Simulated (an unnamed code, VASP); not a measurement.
## Al36Ga12N49 (start site: N_i (6-fold void)): VASP beside the unnamed code

Wanted: the spread between two codes on one cell, functional and k mesh. The cell is taken from a series of runs on this material, whose earlier steps may have relaxed, scaled, displaced or heated it; both programs get it as it stands.

Calculated with the unnamed code; plane waves, with VASP 6.6.1 beside it; PBEsol.

## 1. Starting point

The cell holds 97 atoms: 36 Al, 12 Ga and 49 N. Cell: a = 10.087 Å, b = 9.390 Å, c = 10.836 Å, α = 90.0°, β = 90.0°, γ = 90.0°. It derives from Al3GaN4 (Al3GaN4 (Pm)). Nearest the centre at fractional (0.409, 0.288, 0.022): N97 at 0.26 Å, Al1 at 1.79 Å, Al23 at 1.82 Å, Al27 at 1.83 Å, N55 at 2.19 Å, N74 at 2.20 Å, Al29 at 2.20 Å, N60 at 2.20 Å.

## 2. The unnamed code: single point, PBEsol

The unnamed code runs on its default PAW (the set named soft_2) files.

With cell and atoms fixed, the geometry can't cause a difference; cores, projectors, grids and the points listed under the comparison can.

Input file input.yaml:

```yaml
crystal:
  checkpoint: "../qm3_M2.relax.run"
  host: checkpoint
basis:
  ecutwfc: 420
  xc_grid: 2
hamiltonian:
  xc: pbesol
kpoints:
  mp_grid: { grid: [2, 2, 2], shift: [0.5, 0.5, 0.5] }
scf:
  occupations: { method: fermi_dirac, width: 0.01 }
  max_iter: 100
output:
  forces: true
  eigenvalues: true
  charged_corrections: { defect_position: [0.408744, 0.288057, 0.022429] }
checkpoint:
  read: "../qm3_M2.relax.run"
  write: "../qm3_M2.point_neutral.run"
  compress: false
  write_wavefunctions: false
  write_every: 100000
magnetization:
  spin_polarized: true
  initial_magnetization: 1
  spin_locking: { lock_magnetization: hard }
```

Command:

```
> dft run input.yaml --threads 4 --pin off --max-ram 14131MiB --backend cpu --events-out ev --progress --plain --runs-dir out
```

Numbers of over 12 decimals in the logs are rounded to 6 here.

Log:

```text
checkpoint.read: neither the saved density nor the saved orbitals are used: the state is of another total charge, and does not settle where this run's electrons and spins go. The run starts from its atoms. Which states do: the manual's quickstart, A charge series.
crystal.checkpoint: the structure is that of <dir>, a `relax` run, at its step 9: its result, under pbesol at a charge of -3 e; 97 atoms read, 2 with a starting moment; this deck's charge is 0 e; this run starts in the magnetic order that was found there; no density is read with it (checkpoint.read); crystal.structure_sha256 for this input is
Engine: dft, x86_64-unknown-linux-gnu
Pseudopotentials: kind: paw
Pseudopotential: Al, paw, valence charge 3, recommended cutoff 420 eV (normal), Al.paw
Pseudopotential: Ga, paw, valence charge 13, recommended cutoff 420 eV (normal), Ga.paw
Pseudopotential: N, paw, valence charge 5, recommended cutoff 420 eV (normal), N.paw
Functional definition: PBEsol
  exchange = pbesol_x
  correlation = pbesol_c
Crystal: 97 atoms, lattice volume = 1026.364 Å³
Basis set: ecut = 420 eV, 20007 PW (Γ), exchange–correlation on 144×128×150 points (8 copies of the dense FFT grid, shifted against one another)
Bands: 352, of which v1, the nominal top of the filled ones, is band 255 counted from 1 (254 counted from 0)
Symmetry: 1 space group operations
Space group: P1 (ITA 1), of the structure as read, at distance tolerance 1.0e-4 Å
Magnetic group: BNS 1.1 (UNI 1), of the structure as read, at distance tolerance 1.0e-4 Å
k-points: 4 of 8 (time reversal used)
Non-local potential: Al, projectors of the file, l = 0: 2, l = 1: 2, l = 2: 1
Non-local potential: Ga, projectors of the file, l = 0: 2, l = 1: 2, l = 2: 3, l = 3: 1
Non-local potential: N, projectors of the file, l = 0: 2, l = 1: 2, l = 2: 1
PAW form: soft (Blöchl's): semilocal exchange-correlation on the pseudo side does not see the compensation charge
PAW frozen core: Al, regenerated for the run's functional, and the local potential with it (the file was generated under x = pbe(κ = 0.804, μ = 0.219515), c = pbe(β = 0.066725))
PAW frozen core: Ga, regenerated for the run's functional, and the local potential with it (the file was generated under x = pbe(κ = 0.804, μ = 0.219515), c = pbe(β = 0.066725))
PAW frozen core: N, regenerated for the run's functional, and the local potential with it (the file was generated under x = pbe(κ = 0.804, μ = 0.219515), c = pbe(β = 0.066725))
PAW one-centre angular grid: Al, 110 points (default); XC on 64 Gauss nodes
PAW one-centre angular grid: Ga, 590 points (default); XC on 64 Gauss nodes
PAW one-centre angular grid: N, 110 points (default); XC on 64 Gauss nodes
Initial density: superposition of atomic densities (chi_scale 0.1, normalization cell, long waves kept (reshape's long-wave potential 0.20 eV rms))
Starting moments: Σ|m| = 1 μB on 2 of 97 sites
Initial wavefunctions: pseudopotential atomic-orbital guess
Functional: x = pbesol(κ = 0.804, μ = 0.123457), c = pbesol(β = 0.046)
SCF iter   1: F=—  HF=-82511.305701 eV  |F-HF|=—  |Δ(HF+E_count)|=         —  Δρ=6.21e-2 (↑6.21e-2 ↓6.15e-2)  dr2=1.75e2  dr2_m=1.89e-1  M=1.000 μB ∫|m|=1.100 μB  β_m=0.30  ethr=3.10e-3  ⟨swp⟩=6.0  Hψ=10789  notcnv=0  defer=384
preconditioner: auto → Resta (q_TF=auto, 2.427 Å⁻¹)  ε∞=3.8  [insulator: Δε(μ)=0.089 eV  Ē_g=15.687 eV  σ=0.010 eV  W_gap=0.98  n_scr=252 (ndim 8)  ℏωp=26.1 eV  f_vac=0.000  D(μ)=1.74/eV (n_scr^D=0)  ε∞_Penn≈3.8]
spin=Collinear: Resta preconditioning applied to the charge; magnetization (m = ρ↑ − ρ↓) channel mixes plain (no charge-response kernel on spin).
SCF iter   2: F=—  HF=-82472.156965 eV  |F-HF|=—  |Δ(HF+E_count)|=    3.91e1  Δρ=3.27e-2 (↑3.27e-2 ↓3.25e-2)  dr2=4.55e1  dr2_m=9.57e-2  M=1.000 μB ∫|m|=1.128 μB  β_m=0.44  ethr=3.10e-3  ⟨swp⟩=2.0  Hψ=5296  notcnv=0  defer=732
SCF iter   3: F=—  HF=-82458.975258 eV  |F-HF|=—  |Δ(HF+E_count)|=    1.32e1  Δρ=1.41e-2 (↑1.31e-2 ↓1.41e-2)  dr2=5.01e0  dr2_m=7.09e-2  M=1.000 μB ∫|m|=1.122 μB  β_m=0.59  ethr=3.10e-3  ⟨swp⟩=3.9  Hψ=6008  notcnv=0  defer=724
SCF iter   4: F=—  HF=-82458.434914 eV  |F-HF|=—  |Δ(HF+E_count)|=   5.40e-1  Δρ=1.26e-2 (↑8.83e-3 ↓1.26e-2)  dr2=5.89e0  dr2_m=1.52e-1  M=1.000 μB ∫|m|=1.119 μB  β_m=0.51  ethr=9.84e-4  ⟨swp⟩=3.8  Hψ=4383  notcnv=0  defer=727
SCF iter   5: F=—  HF=-82457.894069 eV  |F-HF|=—  |Δ(HF+E_count)|=   5.41e-1  Δρ=4.10e-3 (↑3.58e-3 ↓4.10e-3)  dr2=6.84e-1  dr2_m=2.24e-2  M=1.000 μB ∫|m|=1.107 μB  β_m=0.48  ethr=9.84e-4  ⟨swp⟩=2.1  Hψ=3417  notcnv=0  defer=727
SCF iter   6: F=—  HF=-82457.835420 eV  |F-HF|=—  |Δ(HF+E_count)|=   5.86e-2  Δρ=2.14e-3 (↑1.60e-3 ↓2.14e-3)  dr2=1.07e-1  dr2_m=8.96e-3  M=1.000 μB ∫|m|=1.102 μB  β_m=0.54  ethr=1.34e-4  ⟨swp⟩=2.8  Hψ=3189  notcnv=0  defer=727
[...]
k-point 2 ↑: bands = [... 251 lower, 7.5691, 7.6089, 7.6743, 7.6969, 8.1698, 12.0201, 12.4948, 12.7188, ... 93 higher]
  k-point 3 ↓: bands = [... 251 lower, 7.5931, 7.6812, 7.8544, 8.0100, 8.2324, 12.0442, 12.6110, 12.6968, ... 93 higher]
```

Wall time 3.6 min (4 threads of Intel Xeon Platinum 8488C (Sapphire Rapids), shared host); peak memory 6.8 GiB.

In the SCF lines HF is the Harris–Foulkes energy and dr2 the Hartree energy of the density residual, in eV; the loop may stop once dr2 is under the threshold and the program's other checks hold. Hψ counts applications of the Hamiltonian.

## 3. VASP: single point, PBEsol

The same cell, functional, mesh and smearing now go to VASP, with its own data sets.

Lines of VASP's logs that name or quote its potential files are left out.

Input file INCAR:

```
SYSTEM = Al36Ga12N49
PREC = Accurate
ENCUT = 520
EDIFF = 1E-06
NELM = 200
ISMEAR = -1
SIGMA = 0.01
LREAL = Auto
ALGO = Normal
GGA = PS
NBANDS = 328
ISPIN = 2
MAGMOM = -0 0 -0 0 0 0 -0 0 0 0 -0 0 -0 -0 0 0 0 -0 -0 0 0 0 0 -0 0 0 0 0 -0 0 0 0 0 0 -0 0 0 0.01 0.01 -0 0 -0 0 0 0 0 0 0 -0 0 0.01 0 0.03 0 0.12 0.01 0.04 0 0.01 0.17 0 0 -0.04 0 0 -0 0 0 -0.01 0 0.01 0 0 -0.07 0.01 -0.01 0.01 0 0 0 0.01 0.05 0.01 0 0.08 0.01 0 0.02 0 0 0 0.01 0 0 0 -0 0.25
LORBIT = 11
LWAVE = .FALSE.
LCHARG = .FALSE.
ISIF = 2
ISYM = 0
NUPDOWN = 1
LASPH = .TRUE.
GGA_COMPAT = .FALSE.
KPAR = 4
```

Input file POSCAR:

```
Al36Ga12N49
1.0
   10.0869203595      0.0000000000      0.0002527838
    0.0000000000      9.3901567821      0.0000000000
   -0.0064481587      0.0000000000     10.8360190400
Al Ga N
36 12 49
Direct
    0.2703448399      0.1856729751      0.0744066659
    0.9979571639      0.1653286174      0.4184715491
[... 2 atom lines left out ...]
    0.0074093132      0.1645658898      0.9165969173
[... 1 atom line left out ...]
    0.2514921423      0.5005132405      0.0865872499
[... 1 atom line left out ...]
    0.0090463000      0.3343560241      0.1669852644
[... 1 atom line left out ...]
    0.0022494519      0.4990942557      0.9172200189
[... 1 atom line left out ...]
    0.2535322357      0.8393205815      0.0814329920
[... 5 atom lines left out ...]
    0.7585887719      0.1681033608      0.0828774015
    0.4998300775      0.1672859726      0.4153125583
    0.5042020813      0.0012147711      0.1652591221
[... 1 atom line left out ...]
    0.4921058909      0.1704575337      0.9140045846
[... 1 atom line left out ...]
    0.7559564759      0.5019307856      0.0851577176
[... 1 atom line left out ...]
    0.4934348762      0.3400052988      0.1644739184
[... 1 atom line left out ...]
    0.4956042335      0.4743263052      0.9293239429
    0.5024251318      0.3325957463      0.6615359406
[... 2 atom lines left out ...]
    0.5033874388      0.6701042757      0.1660647233
[... 1 atom line left out ...]
    0.5008925084      0.8292218438      0.9172631427
[... 1 atom line left out ...]
    0.2522680829      0.0040060529      0.3285011833
    0.2411546020      0.9843045946      0.8229514370
    0.2412832035      0.3367808459      0.3491026813
    0.2496906881      0.3282906353      0.8314570482
[... 1 atom line left out ...]
    0.2477931333      0.6658883543      0.8321860820
[... 3 atom lines left out ...]
    0.7547371043      0.3308821527      0.8306618024
[... 3 atom lines left out ...]
    0.0697272258      0.1704928022      0.0817462503
    0.3124942410      0.1659029509      0.4227278716
    0.3161417962      0.0079631628      0.1583893843
[... 2 atom lines left out ...]
    0.2961174950      0.1469647894      0.8998727060
[... 2 atom lines left out ...]
    0.0617579311      0.5036206883      0.0833718091
[... 1 atom line left out ...]
    0.2940705456      0.3458566050      0.1879648388
    0.0544397391      0.3332442619      0.8306889661
[... 1 atom line left out ...]
    0.3038220219      0.5011004652      0.9178348528
    0.3126589595      0.3329881873      0.6604379860
[... 3 atom lines left out ...]
    0.3138491506      0.6716463134      0.1612344912
[... 2 atom lines left out ...]
    0.3130766886      0.8294170147      0.9184018673
[... 1 atom line left out ...]
    0.5557609960      0.9989167133      0.3340169476
    0.5761215938      0.1587979255      0.0886581339
[... 2 atom lines left out ...]
    0.5540638038      0.9979605391      0.8330713617
[... 1 atom line left out ...]
    0.8190182323      0.1649184987      0.9186383071
[... 1 atom line left out ...]
    0.5548208081      0.3344499732      0.3330599896
    0.5729940294      0.5106138022      0.0917016913
[... 1 atom line left out ...]
    0.8193753622      0.3346529941      0.1631418507
    0.5667095920      0.3292375587      0.8198055202
[... 1 atom line left out ...]
    0.8152961840      0.4979495119      0.9200430186
[... 2 atom lines left out ...]
    0.5633923152      0.8350211155      0.0837646808
[... 2 atom lines left out ...]
    0.5515520028      0.6574715182      0.8372627269
[... 3 atom lines left out ...]
    0.4220548652      0.3090142839      0.0129836690
```

Input file KPOINTS:

```
Points of the shifted mesh
8
Reciprocal
 0.2500000000  0.2500000000  0.2500000000 1
 0.2500000000  0.2500000000  0.7500000000 1
 0.2500000000  0.7500000000  0.2500000000 1
 0.2500000000  0.7500000000  0.7500000000 1
 0.7500000000  0.2500000000  0.2500000000 1
 0.7500000000  0.2500000000  0.7500000000 1
 0.7500000000  0.7500000000  0.2500000000 1
 0.7500000000  0.7500000000  0.7500000000 1
```

PAW data sets: Al, Ga_d and N (PBE family, release 64).

Command:

```
> mpirun -np 8 vasp_std
```

Log:

```text
[banner, memory and clock lines left out]
running    8 mpi-ranks, on    1 nodes
[...]
|                                                                             |
|           W    W    AA    RRRRR   N    N  II  N    N   GGGG   !!!           |
|           W    W   A  A   R    R  NN   N  II  NN   N  G    G  !!!           |
|           W    W  A    A  R    R  N N  N  II  N N  N  G       !!!           |
|           W WW W  AAAAAA  RRRRR   N  N N  II  N  N N  G  GGG   !            |
|           WW  WW  A    A  R   R   N   NN  II  N   NN  G    G                |
|           W    W  A    A  R    R  N    N  II  N    N   GGGG   !!!           |
|                                                                             |
|     For optimal performance we recommend to set                             |
|       NCORE = 2 up to number-of-cores-per-socket                            |
|     NCORE specifies how many cores store one orbital (NPAR=cpu/NCORE).      |
|     This setting can greatly improve the performance of VASP for DFT.       |
[...]
|                                                                             |
|     You enforced a specific xc type in the INCAR file but a different       |
|     [... a line on the potential file left out ...]
|     I HOPE YOU KNOW WHAT YOU ARE DOING!                                     |
|                                                                             |

 LDA part: xc-table for (Slater+PW92), standard interpolation
 POSCAR, INCAR and KPOINTS ok, starting setup
[...]
entering main loop
       N       E                     dE             d eps       ncg     rms          rms(c)
DAV:   1     0.724556016580E+04    0.72456E+04   -0.18443E+05 10496   0.196E+03
DAV:   2     0.135320226590E+04   -0.58924E+04   -0.54882E+04 10680   0.576E+02
DAV:   3    -0.584153844382E+03   -0.19374E+04   -0.17895E+04 14824   0.245E+02
DAV:   4    -0.810658817560E+03   -0.22650E+03   -0.22279E+03 14840   0.904E+01
[...]
DAV:  18    -0.720568495146E+03   -0.45816E-06   -0.65783E-05 16240   0.329E-02    0.123E-02
DAV:  19    -0.720568495634E+03   -0.48781E-06   -0.18673E-05 12856   0.194E-02    0.638E-03
DAV:  20    -0.720568495592E+03    0.41837E-07   -0.47611E-06  8696   0.141E-02
   1 F= -.72056850E+03 E0= -.72056847E+03  d E =-.441873E-04  mag=     1.0000
```

Hardware: 8 MPI ranks of Intel Xeon 6975P-C (Granite Rapids), shared host.

From OUTCAR (step 3):

```text
  FREE ENERGIE OF THE ION-ELECTRON SYSTEM (eV)
  ---------------------------------------------------
  free  energy   TOTEN  =      -720.5684955920 eV

  energy  without entropy=     -720.5684514047  energy(sigma->0) =     -720.56847350

 magnetization (x)
# of ion       s       p       d       tot
------------------------------------------
    1       -0.002  -0.001   0.000  -0.003
    2       -0.000   0.000   0.000   0.000
    3       -0.000  -0.001   0.000  -0.001
    4        0.000   0.000   0.000   0.000
    5        0.000  -0.000   0.000   0.000
    6       -0.000   0.000   0.000   0.000
    7       -0.000  -0.001   0.000  -0.001
    8       -0.000   0.000   0.000   0.000
    9        0.000  -0.000   0.000   0.000
   10        0.000   0.001   0.000   0.001
   11       -0.000   0.000   0.000   0.000
   12        0.000   0.000   0.000   0.000
   13       -0.000  -0.000   0.000  -0.000
[...]
--------------------------------------------------
tot          0.010   0.752   0.025   0.788
```

The run ends at a pressure of 1.65 GPa, with forces up to 2.8 eV/Å.

## 4. Side by side

Known differences besides the potentials themselves: VASP starts from the moments at which the unnamed code ended; the cutoff is 420 eV in the unnamed code and 520 eV in VASP (PREC = Accurate, projectors in real space); the unnamed code makes its cores anew for this functional, VASP keeps those of its PBE data sets; site moments are counted in spheres of each program's own size. Total energies have different zeros and are not compared.

Compared:

```csv
quantity,unnamed code,VASP,difference
"total moment, fixed by the input (μB)",1.00,1.00,0.00
moment on N97 (μB),0.25,0.25,0.00
moment on N60 (μB),0.17,0.16,0.00
moment on N55 (μB),0.12,0.12,0.00
moment on N85 (μB),0.08,0.08,0.00
moment on N74 (μB),-0.07,-0.07,0.00
```

Forces on 9 of the 97 atoms, those with the largest forces and the largest differences (eV/Å; atoms numbered as in POSCAR):

```csv
atom,"unnamed code x, y, z","VASP x, y, z"
Al1,"-1.543, -1.353, 0.588","-1.543, -1.355, 0.593"
Al23,"1.062, -1.826, -1.710","1.069, -1.834, -1.711"
Al27,"1.354, 0.743, 2.343","1.358, 0.738, 2.352"
Al29,"0.892, 1.681, -0.860","0.888, 1.688, -0.865"
Ga38,"-0.193, -0.676, -0.529","-0.176, -0.651, -0.509"
Ga39,"-0.120, -0.156, 1.107","-0.107, -0.160, 1.078"
N55,"0.915, 1.263, 1.019","0.907, 1.251, 1.001"
N60,"0.994, -0.198, -1.983","0.989, -0.202, -1.952"
N74,"-1.485, 1.217, -0.755","-1.483, 1.215, -0.754"
```

The forces differ by 6.1 meV/Å r.m.s., which is 1.3 % of the r.m.s. force of 0.458 eV/Å (both taken over all components).

## 5. Results

```yaml
r_m_s_force_difference_single_point_pbesol: 1.3 % of the r.m.s. force
```

In words: The r.m.s. force difference is 1.3 % of the r.m.s. force (single point, PBEsol), within the 3 % picked in this series as the mark of a large difference. How closely two codes agree says nothing of how well the functional describes the real material.

[Lines on the potential files, build, host, timing and source positions are cut from VASP's logs without a mark.]

[Logs are printed without paths, hosts, clocks, repeated set-up lines and the standing remarks that a program may print on its own settings, such as how far it seeks lower states.]

[Hosts, paths, dates, database ids (printed as entryN), source tags and the programs' standing remarks are cut or masked in the printed files.]

[VASP runs that did not converge can be left out without a line of their own.]
